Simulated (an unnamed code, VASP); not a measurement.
## SiO2 (Quartz) in two plane-wave programs

One calculation is typed for both programs; each brings its own data sets. How far apart do they land? The cell is taken from a series of runs on this material, whose earlier steps may have relaxed, scaled, displaced or heated it; both programs get it as it stands.

Main program and level: unnamed code; plane waves, with VASP 6.6.1 beside it; PBEsol.

## 1. Set-up

It takes space group P3_121 (No. 152, trigonal). The conventional cell has a = 4.947 Å, b = 4.947 Å, c = 5.441 Å, α = 90.00°, β = 90.00°, γ = 120.00°. Nearest to Si lie 4 O at 1.62 Å. O has 2 Si at 1.62 Å nearest. Farther neighbours and most contacts between anions are not listed.

## 2. VASP: dielectric response, PBEsol

The response to a field tests empty states and converges slowly with the mesh.

Lines of VASP's logs that name or quote its potential files are left out.

The input, INCAR:

```
SYSTEM = SiO2
PREC = Accurate
ENCUT = 520
EDIFF = 1E-08
NELM = 120
ISMEAR = 0
SIGMA = 0.01
LREAL = .FALSE.
ALGO = Normal
GGA = PS
NBANDS = 33
LORBIT = 11
LWAVE = .FALSE.
LCHARG = .FALSE.
ISIF = 2
LEPSILON = .TRUE.
LASPH = .TRUE.
GGA_COMPAT = .FALSE.
EFERMI = MIDGAP
KPAR = 2
```

The input, POSCAR:

```
SiO2
1.0
    4.9474699601      0.0000000000      0.0000000000
   -2.4737349800      4.2846346699      0.0000000000
    0.0000000000      0.0000000000      5.4408952938
Si O
3 6
Direct
    0.4703013547      0.4703013547      0.0000000000
    0.0000000000      0.5296986453      0.6666666667
    0.5296986453      0.0000000000      0.3333333333
    0.8545142369      0.2670215116      0.4521366131
    0.7329784884      0.5874927253      0.7854699465
    0.4125072747      0.1454857631      0.1188032798
    0.2670215116      0.8545142369      0.5478633869
    0.5874927253      0.7329784884      0.2145300535
    0.1454857631      0.4125072747      0.8811967202
```

The input, KPOINTS:

```
Automatic mesh
0
Gamma
5 5 4
0 0 0
```

Potentials, in the order of the species: Si and O (PBE family, release 64).

Launch:

```sh
$ mpirun -np 2 vasp_std
```

Numbers of over 12 decimals in the logs are rounded to 6 here.

The log of the run:

```text
[banner, memory and clock lines left out]
running    2 mpi-ranks, on    1 nodes
 distrk:  each k-point on    1 cores,    2 groups
 distr:  one band on    1 cores,    1 groups

 POSCAR found type information on POSCAR SiO
 POSCAR found :  2 types and       9 ions
|                                                                             |
|               ----> ADVICE to this user running VASP <----                  |
|                                                                             |
|     You enforced a specific xc type in the INCAR file but a different       |
|     [... a line on the potential file left out ...]
|     I HOPE YOU KNOW WHAT YOU ARE DOING!                                     |
|                                                                             |

 LDA part: xc-table for (Slater+PW92), standard interpolation
 POSCAR, INCAR and KPOINTS ok, starting setup
 FFT: planning ... GRIDC
 FFT: planning ... GRID_SOFT
 FFT: planning ... GRID
 WAVECAR not read
 entering main loop
       N       E                     dE             d eps       ncg     rms          rms(c)
DAV:   1     0.279164583548E+03    0.27916E+03   -0.25096E+04  1122   0.134E+03
DAV:   2    -0.641459269015E+02   -0.34331E+03   -0.33267E+03  1472   0.308E+02
DAV:   3    -0.824365875044E+02   -0.18291E+02   -0.18213E+02  1412   0.759E+01
DAV:   4    -0.826408435419E+02   -0.20426E+00   -0.20404E+00  1388   0.895E+00
DAV:   5    -0.826439731983E+02   -0.31297E-02   -0.31285E-02  1396   0.109E+00    0.245E+01
DAV:   6    -0.740886384606E+02    0.85553E+01   -0.32349E+01  1327   0.302E+01    0.120E+01
DAV:   7    -0.740308359659E+02    0.57802E-01   -0.88694E-01  1396   0.468E+00    0.441E+00
DAV:   8    -0.740018387413E+02    0.28997E-01   -0.43147E-02  1371   0.159E+00    0.155E+00
DAV:   9    -0.740065532154E+02   -0.47145E-02   -0.17563E-02  1348   0.976E-01    0.337E-01
DAV:  10    -0.740082705873E+02   -0.17174E-02   -0.34185E-03  1387   0.304E-01    0.956E-02
DAV:  11    -0.740082337290E+02    0.36858E-04   -0.10596E-03  1412   0.187E-01    0.234E-02
DAV:  12    -0.740082367902E+02   -0.30612E-05   -0.36515E-05  1411   0.358E-02    0.167E-02
DAV:  13    -0.740082401069E+02   -0.33167E-05   -0.17935E-05  1396   0.221E-02    0.385E-03
DAV:  14    -0.740082406048E+02   -0.49788E-06   -0.71745E-07  1403   0.481E-03    0.741E-04
DAV:  15    -0.740082405963E+02    0.85429E-08   -0.67241E-08  1412   0.134E-03
   1 F= -.74008241E+02 E0= -.74008241E+02  d E =0.000000E+00
 Linear response reoptimize wavefunctions to high precision
DAV:   1    -0.740082405882E+02    0.80872E-08   -0.19200E-08  1412   0.759E-04
DAV:   2    -0.740082405881E+02    0.70031E-10   -0.43401E-10   995   0.119E-04
 Linear response G [H, r] |phi>, progress :
  Direction:   1
       N       E                     dE             d eps       ncg     rms
RMM:   1    -0.182165699292E+03   -0.18217E+03    0.18805E+02  2517   0.970E+01
RMM:   2    -0.172578823230E+03    0.95869E+01   -0.10351E+01  1953   0.181E+01
RMM:   3    -0.172665202451E+03   -0.86379E-01   -0.17569E-01  2022   0.213E+00
RMM:   4    -0.172668450623E+03   -0.32482E-02   -0.51094E-03  2119   0.347E-01
RMM:   5    -0.172668511765E+03   -0.61142E-04   -0.35823E-04  2128   0.742E-02
RMM:   6    -0.172668512805E+03   -0.10401E-05   -0.15291E-04  2148   0.327E-02
RMM:   7    -0.172668511769E+03    0.10365E-05   -0.13524E-04  2146   0.273E-02
RMM:   8    -0.172668511269E+03    0.49964E-06   -0.12990E-04  2142   0.268E-02
RMM:   9    -0.172668511462E+03   -0.19268E-06   -0.13178E-04  2130   0.267E-02
RMM:  10    -0.172668515049E+03   -0.35875E-05   -0.16020E-04  2129   0.267E-02
 Linear response G [H, r] |phi>, progress :
  Direction:   2
       N       E                     dE             d eps       ncg     rms
RMM:   1    -0.182007574355E+03   -0.18201E+03    0.18574E+02  2522   0.969E+01
RMM:   2    -0.172742618287E+03    0.92650E+01   -0.99340E+00  1940   0.179E+01
RMM:   3    -0.172828146337E+03   -0.85528E-01   -0.16475E-01  2022   0.208E+00
RMM:   4    -0.172831413056E+03   -0.32667E-02   -0.51949E-03  2121   0.344E-01
RMM:   5    -0.172831481807E+03   -0.68751E-04   -0.63619E-04  2134   0.727E-02
RMM:   6    -0.172831484705E+03   -0.28978E-05   -0.46577E-04  2141   0.325E-02
RMM:   7    -0.172831484033E+03    0.67159E-06   -0.45231E-04  2147   0.274E-02
RMM:   8    -0.172831483904E+03    0.12928E-06   -0.45054E-04  2144   0.269E-02
RMM:   9    -0.172831485118E+03   -0.12142E-05   -0.46155E-04  2136   0.269E-02
RMM:  10    -0.172831483459E+03    0.16588E-05   -0.41989E-04  2143   0.268E-02
 Linear response G [H, r] |phi>, progress :
  Direction:   3
       N       E                     dE             d eps       ncg     rms
RMM:   1    -0.181132193340E+03   -0.18113E+03    0.19173E+02  2515   0.967E+01
RMM:   2    -0.172614928905E+03    0.85173E+01   -0.10435E+01  1949   0.181E+01
RMM:   3    -0.172700220374E+03   -0.85291E-01   -0.17809E-01  2028   0.214E+00
RMM:   4    -0.172703906612E+03   -0.36862E-02   -0.52858E-03  2119   0.355E-01
RMM:   5    -0.172704031960E+03   -0.12535E-03   -0.66637E-04  2128   0.745E-02
RMM:   6    -0.172704045127E+03   -0.13167E-04   -0.56425E-04  2136   0.325E-02
RMM:   7    -0.172704046592E+03   -0.14659E-05   -0.57042E-04  2137   0.270E-02
RMM:   8    -0.172704046911E+03   -0.31855E-06   -0.57248E-04  2125   0.264E-02
[...]
RMM:   5    -0.509275858156E+00   -0.13189E-06   -0.15192E-06  2106   0.270E-03
RMM:   6    -0.509275866196E+00   -0.80401E-08   -0.12523E-06  2027   0.160E-03
RMM:   7    -0.509275866441E+00   -0.24479E-09   -0.12368E-06  1933   0.146E-03
RMM:   8    -0.509275866524E+00   -0.82930E-10   -0.12361E-06  1901   0.144E-03
RMM:   9    -0.509275866516E+00    0.74987E-11   -0.12351E-06  1890   0.144E-03
RMM:  10    -0.509275866461E+00    0.55115E-10   -0.12290E-06  1893   0.144E-03
 change of polarisation eV/A/(eV/A) component  2 :    -0.028     1.019    -0.008
 dielectric tensor                  component  2 :    -0.044     2.598    -0.013
 Linear response to external field (no local field effect), progress :
  Direction:   3
       N       E                     dE             d eps       ncg     rms          rms(c)
RMM:   1    -0.508654245551E+00   -0.50865E+00   -0.13446E+00  2040   0.295E+00
RMM:   2    -0.512177218257E+00   -0.35230E-02   -0.11228E-02  1978   0.487E-01
RMM:   3    -0.512297645696E+00   -0.12043E-03   -0.19395E-04  2052   0.558E-02
RMM:   4    -0.512302016747E+00   -0.43711E-05   -0.71786E-06  2092   0.945E-03
RMM:   5    -0.512302156576E+00   -0.13983E-06   -0.15246E-06  2092   0.266E-03
RMM:   6    -0.512302167528E+00   -0.10952E-07   -0.12675E-06  2005   0.157E-03
RMM:   7    -0.512302167843E+00   -0.31443E-09   -0.12520E-06  1900   0.142E-03
RMM:   8    -0.512302168042E+00   -0.19891E-09   -0.12526E-06  1860   0.140E-03
RMM:   9    -0.512302168093E+00   -0.51339E-10   -0.12534E-06  1852   0.140E-03
RMM:  10    -0.512302168032E+00    0.60694E-10   -0.12579E-06  1852   0.140E-03
 change of polarisation eV/A/(eV/A) component  3 :    -0.002    -0.008     1.025
 dielectric tensor                  component  3 :    -0.004    -0.013     2.608
 Linear response to external field, progress :
  Direction:   1
       N       E                     dE             d eps       ncg     rms          rms(c)
RMM:   1    -0.504705418202E+00   -0.50471E+00   -0.13199E+00  3979   0.294E+00
RMM:   2    -0.508264734546E+00   -0.35593E-02   -0.11144E-02  3869   0.488E-01    0.129E+00
RMM:   3    -0.484328898604E+00    0.23936E-01   -0.51147E-02  4035   0.102E+00    0.712E-01
RMM:   4    -0.492399539389E+00   -0.80706E-02   -0.75773E-03  3968   0.489E-01    0.300E-01
RMM:   5    -0.509666858081E+00   -0.17267E-01   -0.36885E-03  4044   0.328E-01    0.573E-02
RMM:   6    -0.512538157198E+00   -0.28713E-02   -0.50223E-04  4002   0.801E-02    0.177E-02
RMM:   7    -0.512917785365E+00   -0.37963E-03    0.35564E-05  4100   0.244E-02    0.631E-03
RMM:   8    -0.513200106619E+00   -0.28232E-03   -0.54703E-06  3850   0.860E-03    0.155E-03
RMM:   9    -0.513239248851E+00   -0.39142E-04   -0.23813E-06  4120   0.307E-03    0.444E-04
RMM:  10    -0.513238381529E+00    0.86732E-06   -0.89427E-07  4120   0.178E-03    0.123E-04
RMM:  11    -0.513238650127E+00   -0.26860E-06   -0.56058E-06  4060   0.138E-03    0.598E-05
RMM:  12    -0.513238264722E+00    0.38540E-06   -0.20602E-06  4028   0.134E-03    0.477E-05
RMM:  13    -0.513238439951E+00   -0.17523E-06   -0.41056E-06  3965   0.131E-03    0.172E-05
RMM:  14    -0.513238418119E+00    0.21832E-07   -0.77287E-06  3928   0.129E-03    0.897E-06
 change of polarisation eV/A/(eV/A) component  1 :     0.940    -0.020     0.003
 dielectric tensor                  component  1 :     2.475    -0.031     0.005
 Linear response to external field, progress :
  Direction:   2
       N       E                     dE             d eps       ncg     rms          rms(c)
RMM:   1    -0.504724432123E+00   -0.50472E+00   -0.13201E+00  6152   0.294E+00
RMM:   2    -0.508264464635E+00   -0.35400E-02   -0.11121E-02  5980   0.487E-01    0.129E+00
RMM:   3    -0.484301666202E+00    0.23963E-01   -0.50699E-02  6254   0.102E+00    0.712E-01
RMM:   4    -0.492526085676E+00   -0.82244E-02   -0.87734E-03  6131   0.489E-01    0.300E-01
RMM:   5    -0.509719481802E+00   -0.17193E-01   -0.42237E-03  6283   0.328E-01    0.573E-02
RMM:   6    -0.512524185924E+00   -0.28047E-02   -0.35774E-04  6179   0.800E-02    0.177E-02
RMM:   7    -0.512924312698E+00   -0.40013E-03   -0.16297E-05  6330   0.245E-02    0.631E-03
RMM:   8    -0.513199001621E+00   -0.27469E-03   -0.27072E-06  5971   0.856E-03    0.153E-03
RMM:   9    -0.513239060649E+00   -0.40059E-04   -0.11125E-06  6369   0.305E-03    0.445E-04
RMM:  10    -0.513237952632E+00    0.11080E-05   -0.37959E-08  6396   0.177E-03    0.111E-04
RMM:  11    -0.513237951435E+00    0.11971E-08    0.14172E-05  6293   0.137E-03    0.588E-05
RMM:  12    -0.513237551785E+00    0.39965E-06    0.10622E-05  6232   0.135E-03    0.467E-05
RMM:  13    -0.513237795953E+00   -0.24417E-06    0.62611E-06  6203   0.131E-03    0.161E-05
RMM:  14    -0.513237726292E+00    0.69662E-07    0.11837E-06  6111   0.129E-03    0.778E-06
 change of polarisation eV/A/(eV/A) component  2 :    -0.000     0.940     0.000
 dielectric tensor                  component  2 :    -0.000     2.475     0.000
 Linear response to external field, progress :
  Direction:   3
       N       E                     dE             d eps       ncg     rms          rms(c)
RMM:   1    -0.508654203701E+00   -0.50865E+00   -0.13446E+00  2281   0.295E+00
RMM:   2    -0.512177236338E+00   -0.35230E-02   -0.11229E-02  2215   0.487E-01    0.126E+00
RMM:   3    -0.493779391095E+00    0.18398E-01   -0.33311E-02  2305   0.858E-01    0.713E-01
RMM:   4    -0.505410782345E+00   -0.11631E-01   -0.98699E-03  2263   0.509E-01    0.248E-01
RMM:   5    -0.520274839540E+00   -0.14864E-01   -0.21483E-03  2324   0.255E-01    0.541E-02
RMM:   6    -0.523037031233E+00   -0.27622E-02   -0.24562E-05  2265   0.719E-02    0.120E-02
RMM:   7    -0.523396775691E+00   -0.35974E-03   -0.26242E-05  2353   0.172E-02    0.572E-03
RMM:   8    -0.523663687505E+00   -0.26691E-03    0.13965E-05  2208   0.810E-03    0.169E-03
RMM:   9    -0.523682977943E+00   -0.19290E-04    0.15960E-05  2364   0.313E-03    0.369E-04
RMM:  10    -0.523686147754E+00   -0.31698E-05    0.79361E-06  2318   0.169E-03    0.115E-04
RMM:  11    -0.523684710891E+00    0.14369E-05    0.63726E-06  2277   0.135E-03    0.547E-05
RMM:  12    -0.523684867233E+00   -0.15634E-06    0.61939E-06  2237   0.131E-03    0.173E-05
RMM:  13    -0.523684827505E+00    0.39727E-07    0.58931E-06  2156   0.129E-03    0.446E-06
 change of polarisation eV/A/(eV/A) component  3 :    -0.001    -0.008     0.961
 dielectric tensor                  component  3 :    -0.002    -0.013     2.507
 Born effective charges drift removed
```

Parts of OUTCAR (step 2):

```text
ion  position               nearest neighbor table
   1  0.470  0.470  0.000-   6 1.62   9 1.62   8 1.62   5 1.62   3 3.08   3 3.08   2 3.08   2 3.08

  LATTYP: Found a hexagonal cell.
 ALAT       =     4.9474699601
 C/A-ratio  =     1.0997328610

 Subroutine GETGRP returns: Found  6 space group operations
 (whereof  2 operations were pure point group operations)

The static configuration has the point symmetry C_2 .
 The point group associated with its full space group is D_3 .

 Found     17 irreducible k-points:

   k-points           NKPTS =     17   k-points in BZ     NKDIM =     17   number of bands    NBANDS=     33

   dimension x,y,z NGX =    40 NGY =   40 NGZ =   40
   dimension x,y,z NGXF=    80 NGYF=   80 NGZF=   80

   ENCUT  =  520.0 eV  38.22 Ry    6.18 a.u.   9.20  9.20 10.12*2*pi/ulx,y,z

   NELECT =      48.0000    total number of electrons

 k-points in reciprocal lattice and weights: Automatic mesh
   0.00000000  0.00000000  0.00000000       0.010
   0.20000000  0.00000000  0.00000000       0.060
   0.40000000  0.00000000  0.00000000       0.060
   0.20000000  0.20000000  0.00000000       0.060
   0.40000000  0.20000000  0.00000000       0.060
   0.00000000  0.00000000  0.25000000       0.020
   0.20000000  0.00000000  0.25000000       0.060
   0.00000000  0.20000000  0.25000000       0.060
   0.40000000  0.00000000  0.25000000       0.060
[...]
0.20000000  0.20000000  0.50000000       0.060
   0.40000000  0.20000000  0.50000000       0.060

 average (electrostatic) potential at core
       1 -86.3884       2 -86.3884       3 -86.3884       4 -72.4746       5 -72.4746
       6 -72.4746       7 -72.4746       8 -72.4746       9 -72.4746

  Total        0.4372238      0.4372238      0.4552559      0.0000000      0.0000000      0.0000000
  in kB        6.0736127      6.0736127      6.3241010      0.0000000      0.0000000      0.0000000
  external PRESSURE =       6.1571088 kB  Pullay stress =       0.0000000 kB

  energy-cutoff  :      520.00
  volume of cell :      115.34
      direct lattice vectors                 reciprocal lattice vectors
     4.947469960  0.000000000  0.000000000     0.202123511  0.116696064  0.000000000
    -2.473734980  4.284634670  0.000000000     0.000000000  0.233392127  0.000000000
     0.000000000  0.000000000  5.440895294     0.000000000  0.000000000  0.183793281

 POSITION                                       TOTAL-FORCE (eV/Angst)
 -----------------------------------------------------------------------------------
      1.16340      2.01507      0.00000        -0.007648     -0.013246      0.000000
     -1.31033      2.26957      3.62726        -0.007648      0.013246      0.000000
      2.62067      0.00000      1.81363         0.015295     -0.000000      0.000000
      3.56714      1.14409      2.46003         0.017072      0.007121     -0.010014
      2.17309      2.51719      4.27366        -0.014703      0.011224     -0.010014
      1.68097      0.62335      0.64640        -0.002369     -0.018345     -0.010014
     -0.79276      3.66128      2.98087        -0.002369      0.018345      0.010014
      1.09341      3.14055      1.16724         0.017072     -0.007121      0.010014
     -0.30065      1.76744      4.79450        -0.014703     -0.011224      0.010014
 -----------------------------------------------------------------------------------
    total drift:                                0.000016      0.000028     -0.000000

 MACROSCOPIC STATIC DIELECTRIC TENSOR (including local field effects in DFT)
 ------------------------------------------------------
           2.474949     0.000000     0.000000
           0.000000     2.474949    -0.000000
           0.000000     0.000000     2.507094
 ------------------------------------------------------

 PIEZOELECTRIC TENSOR (including local field effects)  for field in x, y, z        (C/m^2)
          XX          YY          ZZ          XY          YZ          ZX
  --------------------------------------------------------------------------------
  x     0.14603    -0.14603    -0.00000    -0.00000     0.07289     0.00000
  y    -0.00000     0.00000     0.00000    -0.14603    -0.00000    -0.07289
  z     0.00000    -0.00000     0.00000    -0.00000     0.00000    -0.00000

 BORN EFFECTIVE CHARGES (including local field effects) (in |e|, cummulative output)
 ---------------------------------------------------------------------------------
 ion    1
    1     3.47411    -0.29055    -0.26376
    2    -0.29055     3.13861     0.15228
    3     0.22651    -0.13078     3.42367
 ion    2
    1     3.47411     0.29055     0.26376
    2     0.29055     3.13861     0.15228
    3    -0.22651    -0.13078     3.42367
 ion    3
    1     2.97086     0.00000    -0.00000
    2     0.00000     3.64186    -0.30456
    3     0.00000     0.26155     3.42367
 ion    4
    1    -1.30767    -0.51660    -0.34013
    2    -0.46507    -1.99869    -0.71101
    3    -0.28117    -0.74950    -1.71184
 ion    5
    1    -2.25101    -0.07957     0.78581
    2    -0.02804    -1.05535     0.06094
    3     0.78967     0.13125    -1.71184
 ion    6
    1    -1.40086     0.51888    -0.44569
    2     0.57041    -1.90550     0.65006
    3    -0.50850     0.61825    -1.71184
 ion    7
    1    -1.40086    -0.51888     0.44569
    2    -0.57041    -1.90550     0.65006
    3     0.50850     0.61825    -1.71184
 ion    8
    1    -1.30767     0.51660     0.34013
    2     0.46507    -1.99869    -0.71101
    3     0.28117    -0.74950    -1.71184
 ion    9
    1    -2.25101     0.07957    -0.78581
    2     0.02804    -1.05535     0.06094
    3    -0.78967     0.13125    -1.71184
```

(Part 1 of 2 ends here.)

[Lines on the potential files, build, host, timing and source positions are cut from VASP's logs without a mark.]

[Logs are printed without paths, hosts, clocks, repeated set-up lines and the standing remarks that a program may print on its own settings, such as how far it seeks lower states.]

[Hosts, paths, dates, database ids (printed as entryN), source tags and the programs' standing remarks are cut or masked in the printed files.]

[VASP runs that did not converge can be left out without a line of their own.]
